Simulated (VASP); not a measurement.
# MoS2: band edges, masses and strain, part 10 of 10

Wanted: where the band edges of MoS2 lie, how heavy the carriers are and how strain moves the gap. The start is a cell from a database of measured crystal structures.

VASP 6.6.1, plane waves and PAW; the level of theory is named at each step.

So far, least gap on mesh and path (eV): step 3 (bands on a dense mesh) 0.884; step 8 (k-mesh 10×10×10, points per path segment 16) 0.883; step 10 (k-mesh 10×10×10, points per path segment 16, strain hydrostatic …) 0.860; step 20 (k-mesh 10×10×10, points per path segment 16, strain along y 0.5 …) 0.879; step 24 (k-mesh 10×10×10, points per path segment 16, strain along z 0.5 …) 0.909.

## 27. Bands with HSE06

This step: HSE06; plane waves and PAW (Mo_sv, S) (VASP 6.6.1).

A quarter of screened exact exchange corrects much of the semilocal gap error; its cost forces a coarser mesh.

Input file INCAR:

```
SYSTEM = MoS2
PREC = Accurate
ENCUT = 400
EDIFF = 1E-06
NELM = 100
ISMEAR = 0
SIGMA = 0.02
LREAL = .FALSE.
ALGO = Normal
LHFCALC = .TRUE.
AEXX = 0.25
GGA = PE
HFSCREEN = 0.2
LASPH = .TRUE.
NBANDS = 19
PRECFOCK = Fast
LORBIT = 11
LWAVE = .FALSE.
LCHARG = .FALSE.
KPAR = 4
ISIF = 2
```

Input file POSCAR:

```
MoS2
1.0
    1.5799999400      0.9122133910      6.1500000000
   -1.5799999400      0.9122133910      6.1500000000
    0.0000000000     -1.8244267820      6.1500000000
Mo S
1 2
Direct
    0.0000969778      0.0000969778      0.0000969778
    0.2493547625      0.2493547625      0.2493547625
    0.4175482597      0.4175482597      0.4175482597
```

Input file KPOINTS:

```
Automatic mesh
0
Gamma
6 6 6
0 0 0
```

Input file KPOINTS_OPT:

```
Line mode
8
Line-mode
Reciprocal
  0.00000000   0.00000000   0.00000000 GAMMA
  0.50000000   0.00000000   0.00000000 L

  0.50000000   0.00000000   0.00000000 L
  0.50000000   0.18133401  -0.18133401 B1

  0.81866599   0.50000000   0.18133401 B
  0.50000000   0.50000000   0.50000000 Z

  0.50000000   0.50000000   0.50000000 Z
  0.00000000   0.00000000   0.00000000 GAMMA

  0.00000000   0.00000000   0.00000000 GAMMA
  0.34066700   0.00000000  -0.34066700 X

  0.65933300   0.34066700   0.00000000 Q
  0.50000000   0.50000000   0.00000000 F

  0.50000000   0.50000000   0.00000000 F
  0.65933300   0.65933300   0.18133401 P1

  0.65933300   0.65933300   0.18133401 P1
  0.50000000   0.50000000   0.50000000 Z

  0.50000000   0.00000000   0.00000000 L
  0.81866599   0.34066700   0.34066700 P
```

PAW data sets: Mo_sv and S (PBE family, release 64).

The WAVECAR or CHGCAR of an earlier step is read.

The run is started by

```console
$ mpirun -np 4 vasp_std
```

The program printed:

```text
[banner, memory and clock lines left out]
running    4 mpi-ranks, on    1 nodes
 distrk:  each k-point on    1 cores,    4 groups
 distr:  one band on    1 cores,    1 groups

 POSCAR found type information on POSCAR MoS
 POSCAR found :  2 types and       3 ions
 LDA part: xc-table for (Slater+PW92), standard interpolation
 found WAVECAR, reading the header
 POSCAR, INCAR and KPOINTS ok, starting setup
 FFT: planning ... GRIDC
 FFT: planning ... GRID_SOFT
 FFT: planning ... GRID
 reading WAVECAR
 the WAVECAR file was read successfully
 initial charge from wavefunction
 entering main loop
       N       E                     dE             d eps       ncg     rms          rms(c)
DAV:   1    -0.262382275235E+02   -0.26238E+02   -0.67470E-01  1260   0.564E+00    0.273E+00
DAV:   2    -0.262137700710E+02    0.24457E-01   -0.14178E-01  1228   0.303E+00    0.141E+00
DAV:   3    -0.262167009490E+02   -0.29309E-02   -0.70476E-03  1366   0.582E-01    0.688E-01
DAV:   4    -0.262152204627E+02    0.14805E-02   -0.65252E-03  1352   0.466E-01    0.335E-01
DAV:   5    -0.262152943446E+02   -0.73882E-04   -0.10341E-03  1372   0.235E-01    0.180E-01
DAV:   6    -0.262152680671E+02    0.26277E-04   -0.34573E-04  1366   0.120E-01    0.107E-01
DAV:   7    -0.262152645488E+02    0.35183E-05   -0.25060E-05  1366   0.460E-02    0.538E-02
DAV:   8    -0.262152645892E+02   -0.40340E-07   -0.13287E-05  1375   0.230E-02    0.262E-02
DAV:   9    -0.262152645077E+02    0.81458E-07   -0.20500E-06  1080   0.109E-02
   1 F= -.26215265E+02 E0= -.26215265E+02  d E =-.135937E-59
 Start KPOINTS_OPT (optional k-point list driver)
k-point batch [1-32\72]
       N       E                     dE             ncg
DAV:   1    -0.238784407531E+04   -0.18794E+05     1248
DAV:   2    -0.874119804236E+04   -0.63534E+04     1475
DAV:   3    -0.916182465152E+04   -0.42063E+03     1375
DAV:   4    -0.917234050203E+04   -0.10516E+02     1551
DAV:   5    -0.917247019716E+04   -0.12970E+00     1485
DAV:   6    -0.917247212407E+04   -0.19269E-02     1539
DAV:   7    -0.917247215822E+04   -0.34150E-04     1516
DAV:   8    -0.917247215904E+04   -0.81328E-06      997
[...]
k-point batch [65-72\72]
       N       E                     dE             ncg
DAV:   1     0.179058315760E+05   -0.80680E+04      304
DAV:   2     0.164072621327E+05   -0.14986E+04      328
DAV:   3     0.163030746751E+05   -0.10419E+03      366
DAV:   4     0.162996476128E+05   -0.34271E+01      393
DAV:   5     0.162996079587E+05   -0.39654E-01      355
DAV:   6     0.162996073315E+05   -0.62722E-03      387
DAV:   7     0.162996073221E+05   -0.94289E-05      392
DAV:   8     0.162996073219E+05   -0.14859E-06      320
```

It took 57 min on 4 MPI ranks of Intel Xeon 6975P-C (Granite Rapids), shared host; peak memory 1.5 GiB.

From OUTCAR (step 27):

```text
   k-points           NKPTS =     32   k-points in BZ     NKDIM =    216   number of bands    NBANDS=     19

   NELECT =      26.0000    total number of electrons

  exchange ACFDT corr.  =         0.00000000  see jH, gK, PRB 81, 115126

 E-fermi :   7.4667

 k-point     1 :       0.0000    0.0000    0.0000
  band No.  band energies     occupation
    ...
      9       3.4296      2.00000
     10       4.7677      2.00000
     11       4.7677      2.00000
     12       5.7605      2.00000
     13       5.9523      2.00000
     14      10.0247      0.00000
     15      10.0247      0.00000
     16      10.4328      0.00000
     17      10.4328      0.00000
     18      13.6689      0.00000
    ...

  Total       -0.4663002     -0.4663002     -0.1379666      0.0000000      0.0000000     -0.0000000
  in kB      -14.0474120    -14.0474120     -4.1562781      0.0000000      0.0000000     -0.0000000
  external PRESSURE =     -10.7503674 kB  Pullay stress =       0.0000000 kB

 POSITION                                       TOTAL-FORCE (eV/Angst)
 -----------------------------------------------------------------------------------
      0.00000      0.00000      0.00179         0.000000      0.000000      0.001199
      0.00000      0.00000      4.60060         0.000000     -0.000000      0.292522
      0.00000      0.00000      7.70377         0.000000      0.000000     -0.293721
 -----------------------------------------------------------------------------------
    total drift:                               -0.000000      0.000010      0.000025

  FREE ENERGIE OF THE ION-ELECTRON SYSTEM (eV)
  ---------------------------------------------------
  free  energy   TOTEN  =       -26.2152645077 eV

  energy  without entropy=      -26.2152645077  energy(sigma->0) =      -26.21526451

[... 7 parts as in an earlier step ...]

[... 9 further parts left out ...]
```

Numbers from this step:

- SCF cycles: 9
- free energy (TOTEN): -26.22 eV
- Fermi energy: 7.467 eV
- pressure: -1.075 GPa
- least gap on mesh and path: 1.487 eV
- least direct gap on mesh and path: 2.215 eV
- conduction bottom at k: -0.1667, 0.5, 0.1667

The electronic bands at the labelled points (eV, zero at the valence-band top; v1 is the highest filled band, c1 the lowest empty one):

```tsv
point	v4	v3	v2	v1	c1	c2	c3	c4
Γ	-2.47	-2.47	-1.48	-1.29	2.78	2.78	3.19	3.19
0.43 of the way	-3.42	-3.05	-1.72	-1.50	1.90	2.57	3.17	3.72
L	-4.44	-2.71	-1.83	-1.65	2.29	2.74	4.38	4.39
0.43 of the way	-4.31	-3.22	-2.86	-1.20	2.07	2.98	3.59	4.88
B1	-4.95	-4.23	-3.23	-0.75	1.53	3.07	3.84	5.28
jump to B	-4.95	-4.23	-3.23	-0.75	1.53	3.07	3.84	5.28
0.43 of the way	-4.78	-3.23	-2.27	-1.75	2.18	2.73	2.84	4.67
Z	-3.83	-2.44	-2.44	0.00	2.89	2.89	3.03	3.03
0.43 of the way	-3.17	-2.45	-2.45	-0.24	2.84	2.84	3.11	3.11
Γ	-2.47	-2.47	-1.48	-1.29	2.78	2.78	3.19	3.19
0.43 of the way	-3.99	-3.02	-1.63	-1.62	1.63	2.46	2.96	4.32
X	-4.95	-4.14	-3.29	-0.73	1.50	3.08	3.82	5.29
jump to Q	-4.95	-4.14	-3.29	-0.73	1.50	3.08	3.82	5.29
0.43 of the way	-4.49	-3.89	-3.14	-1.03	2.03	3.28	3.75	4.68
F	-4.36	-3.33	-2.03	-1.47	2.24	2.89	3.87	4.87
0.43 of the way	-4.36	-3.31	-2.02	-1.48	2.24	2.90	3.88	4.85
P1	-4.37	-3.19	-1.99	-1.50	2.24	2.91	3.94	4.74
0.43 of the way	-3.71	-2.81	-2.74	-1.68	2.23	2.75	3.04	4.24
Z	-3.83	-2.44	-2.44	0.00	2.89	2.89	3.03	3.03
jump to L	-4.44	-2.71	-1.83	-1.65	2.29	2.74	4.38	4.39
0.43 of the way	-4.42	-2.84	-1.87	-1.59	2.28	2.80	4.26	4.48
P	-4.37	-3.19	-1.99	-1.50	2.24	2.91	3.94	4.74
```

Of the projections kept (Mo, S), the largest for each band there; the rest of the weight can lie on other orbitals:

```tsv
point	v4	v3	v2	v1	c1	c2	c3	c4
Γ	Mo 0.59	Mo 0.59	S 0.94	Mo 0.85	Mo 0.52	Mo 0.52	S 0.59	S 0.59
L	Mo 0.55	S 0.73	S 0.81	Mo 0.73	Mo 0.95	Mo 0.91	Mo 0.64	Mo 0.63
B1	S 0.66	S 0.78	S 0.69	Mo 0.84	Mo 0.92	Mo 0.80	Mo 0.79	Mo 0.72
B	S 0.66	S 0.78	S 0.69	Mo 0.84	Mo 0.92	Mo 0.80	Mo 0.79	Mo 0.72
Z	Mo 0.69	Mo 0.60	Mo 0.60	Mo 0.71	Mo 0.51	Mo 0.51	S 0.58	S 0.58
Γ	Mo 0.59	Mo 0.59	S 0.94	Mo 0.85	Mo 0.52	Mo 0.52	S 0.59	S 0.59
```

Force by atom:

```tsv
atom	x (eV/Å)	y (eV/Å)	z (eV/Å)	size
Mo1	0.000	0.000	0.001	0.001
S2	0.000	0.000	0.293	0.293
S3	0.000	0.000	-0.294	0.294
```

At this level the gap is 1.49 eV. Forces of up to 0.29 eV/Å remain, so this geometry is not at rest at this level.

## 28. Results

```json
{
 "gap, PBEsol": "0.884 eV",
 "gap with spin-orbit coupling": "0.854 eV",
 "gap, HSE06 without spin-orbit coupling": "1.49 eV",
 "electron masses, over edge bands and x, y, z, with spin-orbit coupling": "0.53 to 0.78 electron masses",
 "hole masses, over edge bands and x, y, z, with spin-orbit coupling": "0.68 to 0.90 electron masses"
}
```

In this R3m structure, which need not be the stable phase, the PBEsol gap is 0.88 eV and indirect; the smallest direct gap is 1.73 eV. Spin-orbit coupling changes the gap by -0.03 eV. HSE06, on a coarser mesh, gives 1.49 eV, 0.60 eV more. The two step lengths give masses within 7 % of each other, so the edges are near parabolic along x, y and z; other directions were not tested. An edge lies off the Cartesian axes of reciprocal space, where x, y and z need not be principal axes, so masses along them can mix longitudinal and transverse values. Stretching all axes by 0.5 % moves the gap by +21 meV. Where a small direct gap sets a mass, a semilocal functional that makes the gap too small makes the mass too light; phonons, excitons and temperature are left out.

[Lines on the potential files, build, host, timing and source positions are cut from VASP's logs without a mark.]

[Logs are printed without paths, hosts, clocks, repeated set-up lines and the standing remarks that a program may print on its own settings, such as how far it seeks lower states.]

[Hosts, paths, dates, database ids (printed as entryN), source tags and the programs' standing remarks are cut or masked in the printed files.]

[In band tables of VASP the shares of atoms and orbitals are scaled to a sum of 1 inside the atoms' spheres.]
